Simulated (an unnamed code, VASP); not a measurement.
# CaSe: VASP beside the unnamed code, part 2 of 2

Aim: how closely do two programs agree when they are given the same cell, functional and k mesh? The cell is a member of a volume series, scaled by 1.04 from a relaxed one, so a pressure remains.

VASP 6.6.1 and the unnamed code.

So far. Step 5 (unnamed code: single point, PBEsol, volume scaled by 0.98): The run ends at a pressure of 0.90 GPa.

## Step 6: VASP: single point, PBEsol, volume scaled by 0.98

Level of this step: PBEsol; plane waves and PAW (Ca_sv, Se) (VASP).

The same cell, functional, mesh and smearing now go to VASP, with its own data sets and cutoff.

The input asks for a relaxation, which ended at its first step since no free force or stress exceeded the threshold; so it serves as a single point.

Input file INCAR:

```
SYSTEM = CaSe
PREC = Accurate
ENCUT = 400
EDIFF = 1E-08
NELM = 100
ISMEAR = 0
SIGMA = 0.05
LREAL = .FALSE.
ALGO = Normal
GGA = PS
NBANDS = 14
LORBIT = 11
LWAVE = .FALSE.
LCHARG = .FALSE.
KPAR = 12
IBRION = 2
NSW = 30
ISIF = 4
EDIFFG = -0.002
```

Input file POSCAR:

```
CaSe
1.0
    0.0000000000      2.9179591223      2.9179591223
    2.9179591223      0.0000000000      2.9179591223
    2.9179591223      2.9179591223      0.0000000000
Ca Se
1 1
Direct
    0.0000000000      0.0000000000      0.0000000000
    0.5000000000      0.5000000000      0.5000000000
```

Input file KPOINTS:

```
Automatic mesh
0
Gamma
10 10 10
0 0 0
```

The projector-augmented-wave data sets are Ca_sv and Se (PBE family, release 64).

Command:

```console
mpirun -np 12 vasp_std
```

Numbers of over 12 decimals in the logs are rounded to 6 here.

What it wrote:

```text
[banner, memory and clock lines left out]
running   12 mpi-ranks, on    1 nodes
[...]
[... a notice as in an earlier step ...]

 [... a notice as in an earlier step ...]

 LDA part: xc-table for (Slater+PW92), standard interpolation
 POSCAR, INCAR and KPOINTS ok, starting setup
[...]
entering main loop
       N       E                     dE             d eps       ncg     rms          rms(c)
DAV:   1     0.912746596318E+02    0.91275E+02   -0.66148E+03  1316   0.876E+02
DAV:   2    -0.647068601796E+01   -0.97745E+02   -0.93297E+02  1628   0.230E+02
DAV:   3    -0.100319007983E+02   -0.35612E+01   -0.35346E+01  1746   0.428E+01
DAV:   4    -0.102147591018E+02   -0.18286E+00   -0.18277E+00  1862   0.820E+00
[...]
DAV:  15    -0.100689153027E+02   -0.45703E-07   -0.57966E-09   736   0.809E-04    0.305E-04
DAV:  16    -0.100689153346E+02   -0.31870E-07   -0.29195E-09   688   0.459E-04    0.766E-05
DAV:  17    -0.100689153330E+02    0.16132E-08   -0.27474E-10   676   0.169E-04
   1 F= -.10068915E+02 E0= -.10068915E+02  d E =-.100689E+02
[...]
reached required accuracy - stopping structural energy minimisation
```

OUTCAR, selected parts (step 6):

```text
  Total        0.3405116      0.3405116      0.3405116     -0.0000000     -0.0000000     -0.0000000
  in kB       10.9793058     10.9793058     10.9793058     -0.0000000     -0.0000000     -0.0000000
  external PRESSURE =      10.9793058 kB  Pullay stress =       0.0000000 kB

 POSITION                                       TOTAL-FORCE (eV/Angst)
 -----------------------------------------------------------------------------------
      0.00000      0.00000      0.00000         0.000000      0.000000      0.000000
      2.91796      2.91796      2.91796        -0.000000     -0.000000     -0.000000
 -----------------------------------------------------------------------------------
    total drift:                                0.000000      0.000000      0.000000

  FREE ENERGIE OF THE ION-ELECTRON SYSTEM (eV)
  ---------------------------------------------------
  free  energy   TOTEN  =       -10.0689153330 eV

  energy  without entropy=      -10.0689153329  energy(sigma->0) =      -10.06891533

[... 2 parts as in an earlier step ...]

[... 2 further parts left out ...]
[key lines of the parts left out:]
E-fermi :   2.8316
```

## Step 7: Comparison

Both answers:

| quantity | unnamed code | VASP | difference |
| --- | --- | --- | --- |
| pressure (GPa) | 0.90 | 1.10 | -0.20 |
| gap on the k mesh (eV) | 1.835 | 1.821 | +0.014 |

A gap on the mesh is an upper bound, since the band edges may lie between its points.

## Step 8: unnamed code: single point, PBEsol, volume scaled by 1.08

With cell and atoms fixed, the geometry can't cause a difference; cores, projectors, grids and the points listed under the comparison can. The cell compared in this pair holds 54.76 Å³, against 49.69 Å³ for the pair before.

The cell is a member of a volume series, scaled by 1.08 from a relaxed one, so a pressure remains.

Input file input.yaml:

```yaml
crystal:
  lattice:
    - [0.0, 3.01401283, 3.01401283]
    - [3.01401283, 0.0, 3.01401283]
    - [3.01401283, 3.01401283, 0.0]
  atoms:
    - { symbol: Ca, position: [0.0, 0.0, 0.0] }
    - { symbol: Se, position: [0.5, 0.5, 0.5] }
hamiltonian:
  xc: pbesol
  pseudopotentials: { kind: paw }
kpoints:
  mp_grid: { grid: [10, 10, 10] }
scf:
  occupations: { method: gaussian, width: 0.05 }
  n_extra_bands: 4
output:
  forces: true
  stress: true
  eigenvalues: true
  write_density: true
  write_potential: true
  elf: true
  volumetric_format: npy
```

Command:

```console
dft run input.yaml --threads 2 --pin off --max-ram 4608MiB --backend cpu --events-out ev --progress --plain --runs-dir out
```

What it wrote:

```text
[...]
Crystal: 2 atoms, lattice volume = 54.760 Å³
Basis set: ecut = 420 eV, 1067 PW (Γ), exchange–correlation on 60×60×60 points (8 copies of the dense FFT grid, shifted against one another)
Bands: 17, of which v1, the nominal top of the filled ones, is band 13 counted from 1 (12 counted from 0)
Symmetry: 48 space group operations
[...]
k-points: 47 of 1000
[...]
--- Band table (eV; the first three rows and the last of 47) ---
  k-point 0: bands = [... 9 lower, -5.2998, 6.3365, 6.3365, 6.3365, 9.2301, 10.0092, 10.0092, 10.0092]
  k-point 1: bands = [... 9 lower, -5.2475, 5.8145, 6.1928, 6.1928, 9.6406, 10.1405, 10.1405, 10.1918]
  k-point 2: bands = [... 9 lower, -5.1061, 4.8690, 5.8727, 5.8727, 9.8417, 10.4716, 10.4716, 11.1632]
  k-point 46: bands = [... 9 lower, -4.7158, 4.2630, 4.6759, 4.8200, 10.0197, 11.2086, 11.3563, 11.8807]
[key lines of the parts left out:]
SCF converged after 6 iterations
Free energy (F): -7221.989769 eV
Fermi energy:    7.370410 eV
P = ⅓ Tr σ = -3.5486 GPa (-35.486 kbar)
```

Elapsed: 1.2 s, on 2 threads of Arm Neoverse V2, shared host; peak memory 0.34 GiB; 2.3 s of CPU time.

The run ends at a pressure of -3.55 GPa.

## Step 9: VASP: single point, PBEsol, volume scaled by 1.08

The same cell, functional, mesh and smearing now go to VASP, with its own data sets and cutoff.

The input asks for a relaxation, which ended at its first step since no free force or stress exceeded the threshold; so it serves as a single point.

INCAR is that of step 6.

Input file POSCAR:

```
CaSe
1.0
    0.0000000000      3.0140128311      3.0140128311
    3.0140128311      0.0000000000      3.0140128311
    3.0140128311      3.0140128311      0.0000000000
Ca Se
1 1
Direct
    0.0000000000      0.0000000000      0.0000000000
    0.5000000000      0.5000000000      0.5000000000
```

KPOINTS is that of step 6.

Command:

```console
mpirun -np 12 vasp_std
```

What it wrote:

```text
[... set-up lines as in an earlier step ...]
 entering main loop
       N       E                     dE             d eps       ncg     rms          rms(c)
DAV:   1     0.923318476188E+02    0.92332E+02   -0.64805E+03  1316   0.861E+02
DAV:   2    -0.604868317649E+01   -0.98381E+02   -0.94508E+02  1604   0.230E+02
DAV:   3    -0.997494753892E+01   -0.39263E+01   -0.38950E+01  1854   0.444E+01
DAV:   4    -0.101862697975E+02   -0.21132E+00   -0.21123E+00  1834   0.852E+00
[...]
DAV:  14    -0.100280844498E+02   -0.18200E-07   -0.98370E-09  1252   0.751E-04    0.795E-04
DAV:  15    -0.100280844834E+02   -0.33604E-07   -0.56913E-09   736   0.614E-04    0.342E-04
DAV:  16    -0.100280844867E+02   -0.32651E-08   -0.14891E-09   670   0.234E-04
   1 F= -.10028084E+02 E0= -.10028084E+02  d E =-.100281E+02
[...]
reached required accuracy - stopping structural energy minimisation
```

Parts of OUTCAR (step 9):

```text
  Total       -1.1664056     -1.1664056     -1.1664056      0.0000000     -0.0000000      0.0000000
  in kB      -34.1267473    -34.1267473    -34.1267473      0.0000000     -0.0000000      0.0000000
  external PRESSURE =     -34.1267473 kB  Pullay stress =       0.0000000 kB

 POSITION                                       TOTAL-FORCE (eV/Angst)
 -----------------------------------------------------------------------------------
      0.00000      0.00000      0.00000        -0.000000     -0.000000     -0.000000
      3.01401      3.01401      3.01401         0.000000      0.000000      0.000000
 -----------------------------------------------------------------------------------
    total drift:                                0.000000      0.000000      0.000000

  FREE ENERGIE OF THE ION-ELECTRON SYSTEM (eV)
  ---------------------------------------------------
  free  energy   TOTEN  =       -10.0280844867 eV

  energy  without entropy=      -10.0280844867  energy(sigma->0) =      -10.02808449

[... 2 parts as in an earlier step ...]

[... 2 further parts left out ...]
[key lines of the parts left out:]
E-fermi :   2.2156
```

## Step 10: Comparison

The two programs side by side:

| quantity | unnamed code | VASP | difference |
| --- | --- | --- | --- |
| pressure (GPa) | -3.55 | -3.41 | -0.14 |
| gap on the k mesh (eV) | 2.068 | 2.057 | +0.011 |

A gap on the mesh is an upper bound, since the band edges may lie between its points.

## Step 11: Outcome

```json
{"difference in gap on the k mesh (single point, PBEsol, volume scaled by 1.04)": "0.012 eV", "difference in gap on the k mesh (single point, PBEsol, volume scaled by 0.98)": "0.014 eV", "difference in gap on the k mesh (single point, PBEsol, volume scaled by 1.08)": "0.011 eV"}
```

In words: The difference in gap on the k mesh is 0.014 eV (single point, PBEsol, volume scaled by 0.98), within the 0.08 eV picked in this series as the mark of a large difference. How closely two codes agree says nothing of how well the functional describes the real material.

[Lines on the potential files, build, host, timing and source positions are cut from VASP's logs without a mark.]

[Logs are printed without paths, hosts, clocks, repeated set-up lines and the standing remarks that a program may print on its own settings, such as how far it seeks lower states.]

[Hosts, paths, dates, database ids (printed as entryN), source tags and the programs' standing remarks are cut or masked in the printed files.]
